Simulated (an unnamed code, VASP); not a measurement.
## NiTe2: VASP beside the unnamed code

Wanted: the spread between two codes on one cell, functional and k mesh. The two relaxations start from unlike cells of this crystal (the structure described is the unnamed code's start), so only their ends are compared.

Method: plane waves, with VASP 6.6.1 beside it; LDA, in the unnamed code.

## 1. Starting point

It takes space group Pa-3 (No. 205, cubic). Conventional cell: a = 6.384 Å, b = 6.384 Å, c = 6.384 Å, α = 90.00°, β = 90.00°, γ = 90.00°. Nearest to Ni lie 6 Te at 2.63 Å. Nearest to Te lie 3 Ni at 2.63 Å and 1 Te at 2.98 Å. Farther neighbours and most contacts between anions are not listed.

Coordinates:

```cif
data_structure
_symmetry_space_group_name_H-M 'Pa-3'
_symmetry_Int_Tables_number 205
_cell_length_a 6.3843
_cell_length_b 6.3843
_cell_length_c 6.3843
_cell_angle_alpha 90.000
_cell_angle_beta 90.000
_cell_angle_gamma 90.000
_cell_volume 260.22
loop_
_atom_site_label
_atom_site_type_symbol
_atom_site_symmetry_multiplicity
_atom_site_Wyckoff_symbol
_atom_site_fract_x
_atom_site_fract_y
_atom_site_fract_z
_atom_site_occupancy
Ni1 Ni 4 a 0.50000 0.50000 0.00000 1
Te1 Te 8 c 0.13479 0.86521 0.36521 1
```

## 2. VASP: relaxation of cell and atoms, LDA

The relaxed volume is the usual yardstick between codes: in a stiff, nearly cubic crystal its relative difference is about their pressure difference at one cell divided by the bulk modulus.

Lines of VASP's logs that name or quote its potential files are left out.

Contents of INCAR:

```
SYSTEM = NiTe2
PREC = Accurate
ENCUT = 600
EDIFF = 1E-07
NELM = 120
ISMEAR = 0
SIGMA = 0.01
LREAL = .FALSE.
ALGO = Normal
GGA = PW92
NBANDS = 56
LASPH = .TRUE.
LORBIT = 11
LWAVE = .FALSE.
LCHARG = .FALSE.
ISIF = 3
IBRION = 2
NSW = 80
EDIFFG = -0.005
GGA_COMPAT = .FALSE.
NELMIN = 4
EFERMI = MIDGAP
KPAR = 2
```

Contents of POSCAR:

```
NiTe2
1.0
    6.2522364872      0.0000000000      0.0000000000
    0.0000000000      6.2522364872      0.0000000000
    0.0000000000      0.0000000000      6.2522364872
Ni Te
4 8
Direct
    0.5000000000      0.5000000000      0.0000000000
    0.5000000000      0.0000000000      0.5000000000
    0.0000000000      0.5000000000      0.5000000000
    0.0000000000      0.0000000000      0.0000000000
    0.1370791821      0.8629208179      0.3629208179
    0.8629208179      0.3629208179      0.1370791821
    0.3629208179      0.1370791821      0.8629208179
    0.6370791821      0.6370791821      0.6370791821
    0.8629208179      0.1370791821      0.6370791821
    0.1370791821      0.6370791821      0.8629208179
    0.6370791821      0.8629208179      0.1370791821
    0.3629208179      0.3629208179      0.3629208179
```

Contents of KPOINTS:

```
Automatic mesh
0
Gamma
6 6 6
0 0 0
```

The projector-augmented-wave data sets are Ni and Te (LDA family, release 64).

Started as:

```bash
$ mpirun -np 2 vasp_std
```

Numbers of over 12 decimals in the logs are rounded to 6 here.

Output:

```text
[banner, memory and clock lines left out]
running    2 mpi-ranks, on    1 nodes
 distrk:  each k-point on    1 cores,    2 groups
 distr:  one band on    1 cores,    1 groups

 POSCAR found type information on POSCAR NiTe
 POSCAR found :  2 types and      12 ions
|                                                                             |
|               ----> ADVICE to this user running VASP <----                  |
|                                                                             |
|     You enforced a specific xc type in the INCAR file but a different       |
|     [... a line on the potential file left out ...]
|     I HOPE YOU KNOW WHAT YOU ARE DOING!                                     |
|                                                                             |

 LDA part: xc-table for (Slater(with rela. corr.)+PW92), standard interpolation
 POSCAR, INCAR and KPOINTS ok, starting setup
 FFT: planning ... GRIDC
 FFT: planning ... GRID_SOFT
 FFT: planning ... GRID
 WAVECAR not read
 entering main loop
       N       E                     dE             d eps       ncg     rms          rms(c)
DAV:   1     0.693907616396E+03    0.69391E+03   -0.38046E+04  2688   0.170E+03
DAV:   2     0.214189359594E+02   -0.67249E+03   -0.65129E+03  2728   0.381E+02
DAV:   3    -0.583408147347E+02   -0.79760E+02   -0.75670E+02  3256   0.140E+02
DAV:   4    -0.625097905080E+02   -0.41690E+01   -0.41294E+01  3128   0.307E+01
DAV:   5    -0.626669934226E+02   -0.15720E+00   -0.15713E+00  3464   0.631E+00    0.285E+01
DAV:   6    -0.706813494495E+02   -0.80144E+01   -0.74331E+01  3176   0.111E+02    0.344E+01
DAV:   7    -0.596554892906E+02    0.11026E+02   -0.26171E+01  3280   0.857E+01    0.116E+01
DAV:   8    -0.603655852942E+02   -0.71010E+00   -0.93898E+00  4080   0.250E+01    0.882E+00
DAV:   9    -0.596998929456E+02    0.66569E+00   -0.28054E+00  3512   0.208E+01    0.329E+00
DAV:  10    -0.597069709951E+02   -0.70780E-02   -0.13474E-01  3304   0.233E+00    0.260E+00
DAV:  11    -0.597086704987E+02   -0.16995E-02   -0.25930E-02  3320   0.192E+00    0.138E+00
DAV:  12    -0.597025765797E+02    0.60939E-02   -0.73788E-03  3816   0.123E+00    0.418E-01
DAV:  13    -0.597024676392E+02    0.10894E-03   -0.19290E-03  2976   0.161E-01    0.198E-01
DAV:  14    -0.597024012805E+02    0.66359E-04   -0.61726E-05  3744   0.590E-02    0.191E-01
DAV:  15    -0.597022539574E+02    0.14732E-03   -0.95663E-05  3976   0.126E-01    0.155E-01
DAV:  16    -0.597021844610E+02    0.69496E-04   -0.20163E-04  4128   0.157E-01    0.578E-02
DAV:  17    -0.597021876377E+02   -0.31767E-05   -0.37004E-05  2976   0.316E-02    0.153E-02
DAV:  18    -0.597021870744E+02    0.56331E-06   -0.23268E-06  3904   0.200E-02    0.110E-02
DAV:  19    -0.597021870572E+02    0.17189E-07   -0.11135E-06  2896   0.430E-03    0.316E-03
DAV:  20    -0.597021871196E+02   -0.62328E-07   -0.14738E-07  1704   0.413E-03
   1 F= -.59702187E+02 E0= -.59702187E+02  d E =-.597022E+02
 curvature:   0.00 expect dE= 0.000E+00 dE for cont linesearch  0.000E+00
 trial: gam= 0.00000 g(F)=  0.769E-05 g(S)=  0.626E-04 ort = 0.000E+00 (trialstep = 0.100E+01)
 search vector abs. value=  0.703E-04
 bond charge predicted
       N       E                     dE             d eps       ncg     rms          rms(c)
DAV:   1    -0.597030511643E+02   -0.86411E-03   -0.98026E-03  2976   0.100E+00    0.294E-01
DAV:   2    -0.597059897035E+02   -0.29385E-02   -0.21771E-02  3016   0.211E+00    0.558E-01
DAV:   3    -0.597021824142E+02    0.38073E-02   -0.10851E-02  3064   0.158E+00    0.536E-02
DAV:   4    -0.597021807544E+02    0.16598E-05   -0.58783E-04  2848   0.875E-02    0.494E-02
DAV:   5    -0.597021536364E+02    0.27118E-04   -0.78015E-05  3488   0.117E-01    0.950E-03
DAV:   6    -0.597021532585E+02    0.37794E-06   -0.84349E-06  3544   0.284E-02    0.513E-03
DAV:   7    -0.597021531025E+02    0.15595E-06   -0.45162E-07  2680   0.601E-03    0.370E-03
DAV:   8    -0.597021531248E+02   -0.22286E-07   -0.16599E-07  1648   0.360E-03
   2 F= -.59702153E+02 E0= -.59702153E+02  d E =0.339948E-04
 trial-energy change:    0.000034  1 .order    0.000003   -0.000070    0.000076
 step:   0.2442(harm=  0.4811)  dis= 0.00003  next Energy=   -59.702195 (dE=-0.813E-05)
 bond charge predicted
       N       E                     dE             d eps       ncg     rms          rms(c)
DAV:   1    -0.597026993566E+02   -0.54625E-03   -0.56430E-03  2944   0.764E-01    0.221E-01
DAV:   2    -0.597043544324E+02   -0.16551E-02   -0.12331E-02  3008   0.158E+00    0.417E-01
DAV:   3    -0.597022059630E+02    0.21485E-02   -0.60737E-03  3064   0.120E+00    0.399E-02
DAV:   4    -0.597022064717E+02   -0.50867E-06   -0.34583E-04  2832   0.656E-02    0.381E-02
DAV:   5    -0.597021906654E+02    0.15806E-04   -0.47144E-05  3512   0.908E-02    0.740E-03
DAV:   6    -0.597021904165E+02    0.24892E-06   -0.49023E-06  3576   0.222E-02    0.419E-03
DAV:   7    -0.597021903061E+02    0.11042E-06   -0.23509E-07  1856   0.468E-03    0.202E-03
DAV:   8    -0.597021903189E+02   -0.12839E-07   -0.16409E-07  1608   0.324E-03
   3 F= -.59702190E+02 E0= -.59702190E+02  d E =-.319934E-05
 curvature:  -0.19 expect dE=-0.329E-05 dE for cont linesearch -0.110E-05
 trial: gam= 0.00000 g(F)=  0.576E-05 g(S)=  0.115E-04 ort =-0.202E-04 (trialstep = 0.849E+00)
 search vector abs. value=  0.173E-04
 reached required accuracy - stopping structural energy minimisation
```

Parts of OUTCAR (step 2):

```text
ion  position               nearest neighbor table
   1  0.500  0.500  0.000-   6 2.57   7 2.57   8 2.57  10 2.57  11 2.57  12 2.57
   2  0.500  0.000  0.500-   5 2.57   7 2.57   8 2.57   9 2.57  11 2.57  12 2.57
   3  0.000  0.500  0.500-   5 2.57   6 2.57   8 2.57   9 2.57  10 2.57  12 2.57
   4  0.000  0.000  0.000-   5 2.57   6 2.57   7 2.57   9 2.57  10 2.57  11 2.57
   5  0.137  0.863  0.363-   2 2.57   3 2.57   4 2.57   9 2.97  10 3.43  11 3.43  12 3.43  10 3.43
                            12 3.43  11 3.43
   6  0.863  0.363  0.137-   1 2.57   3 2.57   4 2.57  10 2.97   9 3.43  11 3.43  12 3.43   9 3.43
                            11 3.43  12 3.43
   7  0.363  0.137  0.863-   1 2.57   2 2.57   4 2.57  11 2.97  10 3.43   9 3.43  12 3.43  12 3.43
                            10 3.43   9 3.43
   8  0.637  0.637  0.637-   1 2.57   2 2.57   3 2.57  12 2.97  10 3.43  11 3.43   9 3.43  11 3.43
                             9 3.43  10 3.43
   9  0.863  0.137  0.637-   2 2.57   3 2.57   4 2.57   5 2.97   6 3.43   7 3.43   8 3.43   6 3.43
                             8 3.43   7 3.43
  10  0.137  0.637  0.863-   1 2.57   3 2.57   4 2.57   6 2.97   5 3.43   7 3.43   8 3.43   5 3.43
                             7 3.43   8 3.43
  11  0.637  0.863  0.137-   1 2.57   2 2.57   4 2.57   7 2.97   6 3.43   5 3.43   8 3.43   8 3.43
                             6 3.43   5 3.43
  12  0.363  0.363  0.363-   1 2.57   2 2.57   3 2.57   8 2.97   6 3.43   7 3.43   5 3.43   7 3.43
                             5 3.43   6 3.43

  LATTYP: Found a simple cubic cell.
 ALAT       =     6.2522364872

 Subroutine GETGRP returns: Found 24 space group operations
 (whereof  6 operations were pure point group operations)

The static configuration has the point symmetry S_6 .
 The point group associated with its full space group is T_h .

 Found     24 irreducible k-points:

   k-points           NKPTS =     24   k-points in BZ     NKDIM =     24   number of bands    NBANDS=     56

   dimension x,y,z NGX =    50 NGY =   50 NGZ =   50
   dimension x,y,z NGXF=   100 NGYF=  100 NGZF=  100

   ENCUT  =  600.0 eV  44.10 Ry    6.64 a.u.  12.49 12.49 12.49*2*pi/ulx,y,z

   NELECT =      88.0000    total number of electrons

 k-points in reciprocal lattice and weights: Automatic mesh
   0.00000000  0.00000000  0.00000000       0.005
   0.16666667  0.00000000  0.00000000       0.028
   0.33333333  0.00000000  0.00000000       0.028
   0.50000000  0.00000000  0.00000000       0.014
   0.16666667  0.16666667  0.00000000       0.056
   0.33333333  0.16666667  0.00000000       0.056
  -0.16666667  0.33333333  0.00000000       0.056
   0.50000000  0.16666667  0.00000000       0.028
  -0.16666667  0.50000000  0.00000000       0.028
[...]
0.50000000  0.50000000  0.33333333       0.028
   0.50000000  0.50000000  0.50000000       0.005

 average (electrostatic) potential at core
       1 -81.8124       2 -81.8124       3 -81.8124       4 -81.8124       5 -86.2311
       6 -86.2311       7 -86.2311       8 -86.2311       9 -86.2311      10 -86.2311
      11 -86.2311      12 -86.2311

 E-fermi :   9.7140

 k-point     1 :       0.0000    0.0000    0.0000
  band No.  band energies     occupation
    ...
     40       8.0314      2.00000
     41       8.4514      2.00000
     42       8.5346      2.00000
     43       8.5346      2.00000
     44       8.5346      2.00000
     45      10.5704      0.00000
     46      10.5704      0.00000
     47      10.5704      0.00000
     48      11.7650      0.00000
     49      11.7650      0.00000
    ...

 k-point     2 :       0.1667    0.0000    0.0000
  band No.  band energies     occupation
    ...
     40       8.4379      2.00000
     41       8.4960      2.00000
     42       8.5831      2.00000
     43       8.6183      2.00000
     44       8.7966      2.00000
     45      10.7328      0.00000
     46      10.7392      0.00000
     47      10.8080      0.00000
     48      10.8363      0.00000
     49      11.5404      0.00000
    ...

 k-point     3 :       0.3333    0.0000    0.0000
  band No.  band energies     occupation
    ...
     40       8.2246      2.00000
     41       8.6366      2.00000
     42       8.8028      2.00000
     43       8.8121      2.00000
     44       9.2915      2.00000
     45      10.4152      0.00000
     46      10.7887      0.00000
     47      10.8499      0.00000
     48      10.9833      0.00000
     49      11.1267      0.00000
    ...

  Total       -0.0309055     -0.0309055     -0.0309055     -0.0000000     -0.0000000      0.0000000
  in kB       -0.2025572     -0.2025572     -0.2025572     -0.0000000     -0.0000000      0.0000000
  external PRESSURE =      -0.2025572 kB  Pullay stress =       0.0000000 kB

  energy-cutoff  :      600.00
  volume of cell :      244.45
      direct lattice vectors                 reciprocal lattice vectors
     6.252678691 -0.000000000  0.000000000     0.159931455 -0.000000000 -0.000000000
     0.000000000  6.252678691 -0.000000000     0.000000000  0.159931455  0.000000000
     0.000000000 -0.000000000  6.252678691     0.000000000  0.000000000  0.159931455

 POSITION                                       TOTAL-FORCE (eV/Angst)
 -----------------------------------------------------------------------------------
      3.12634      3.12634     -0.00000        -0.000000      0.000000     -0.000000
      3.12634     -0.00000      3.12634        -0.000000      0.000000     -0.000000
      0.00000      3.12634      3.12634        -0.000000      0.000000     -0.000000
      0.00000      0.00000     -0.00000        -0.000000      0.000000     -0.000000
      0.85714      5.39554      2.26920         0.002231     -0.002231     -0.002231
      5.39554      2.26920      0.85714        -0.002231     -0.002231      0.002231
      2.26920      0.85714      5.39554        -0.002231      0.002231     -0.002231
      3.98348      3.98348      3.98348         0.002231      0.002231      0.002231
      5.39554      0.85714      3.98348        -0.002231      0.002231      0.002231
      0.85714      3.98348      5.39554         0.002231      0.002231     -0.002231
      3.98348      5.39554      0.85714         0.002231     -0.002231      0.002231
      2.26920      2.26920      2.26920        -0.002231     -0.002231     -0.002231
 -----------------------------------------------------------------------------------
    total drift:                                0.000000      0.000000      0.000000

  FREE ENERGIE OF THE ION-ELECTRON SYSTEM (eV)
  ---------------------------------------------------
  free  energy   TOTEN  =       -59.7021903189 eV

  energy  without entropy=      -59.7021903189  energy(sigma->0) =      -59.70219032

 reached required accuracy - stopping structural energy minimisation

 total charge
# of ion       s       p       d       tot
------------------------------------------
    1        0.429   0.496   8.464   9.389
    2        0.429   0.496   8.464   9.389
    3        0.429   0.496   8.464   9.389
    4        0.429   0.496   8.464   9.389
    5        1.412   1.879   0.084   3.374
    6        1.412   1.879   0.084   3.374
    7        1.412   1.879   0.084   3.374
    8        1.412   1.879   0.084   3.374
    9        1.412   1.879   0.084   3.374
   10        1.412   1.879   0.084   3.374
   11        1.412   1.879   0.084   3.374
   12        1.412   1.879   0.084   3.374
--------------------------------------------------
tot         13.010  17.016  34.524  64.550

[... 3 further parts left out ...]
```

CONTCAR:

```
NiTe2
   1.00000000000000
     6.2526786907828660   -0.0000000000000000    0.0000000000000000
     0.0000000000000000    6.2526786907828660   -0.0000000000000000
     0.0000000000000000   -0.0000000000000000    6.2526786907828660
  Ni              Te
     4     8
Direct
     0.5000000000000000    0.5000000000000000    0.0000000000000000
     0.5000000000000000    0.0000000000000000    0.5000000000000000
     0.0000000000000000    0.5000000000000000    0.5000000000000000
     0.0000000000000000    0.0000000000000000    0.0000000000000000
     0.1370840442670598    0.8629159557329401    0.3629159557329401
     0.8629159557329401    0.3629159557329401    0.1370840442670598
     0.3629159557329401    0.1370840442670598    0.8629159557329401
     0.6370840442670599    0.6370840442670599    0.6370840442670599
     0.8629159557329401    0.1370840442670598    0.6370840442670599
     0.1370840442670598    0.6370840442670599    0.8629159557329401
     0.6370840442670599    0.8629159557329401    0.1370840442670598
     0.3629159557329401    0.3629159557329401    0.3629159557329401
```

This run has no spin polarisation, so a moment on Ni, if there is one, isn't seen. The run keeps the 24 symmetry operations of its start, so it cannot find a distortion of lower symmetry.

(Part 1 of 2 ends here.)

[Lines on the potential files, build, host, timing and source positions are cut from VASP's logs without a mark.]

[Logs are printed without paths, hosts, clocks, repeated set-up lines and the standing remarks that a program may print on its own settings, such as how far it seeks lower states.]

[Hosts, paths, dates, database ids (printed as entryN), source tags and the programs' standing remarks are cut or masked in the printed files.]

[VASP runs that did not converge can be left out without a line of their own.]
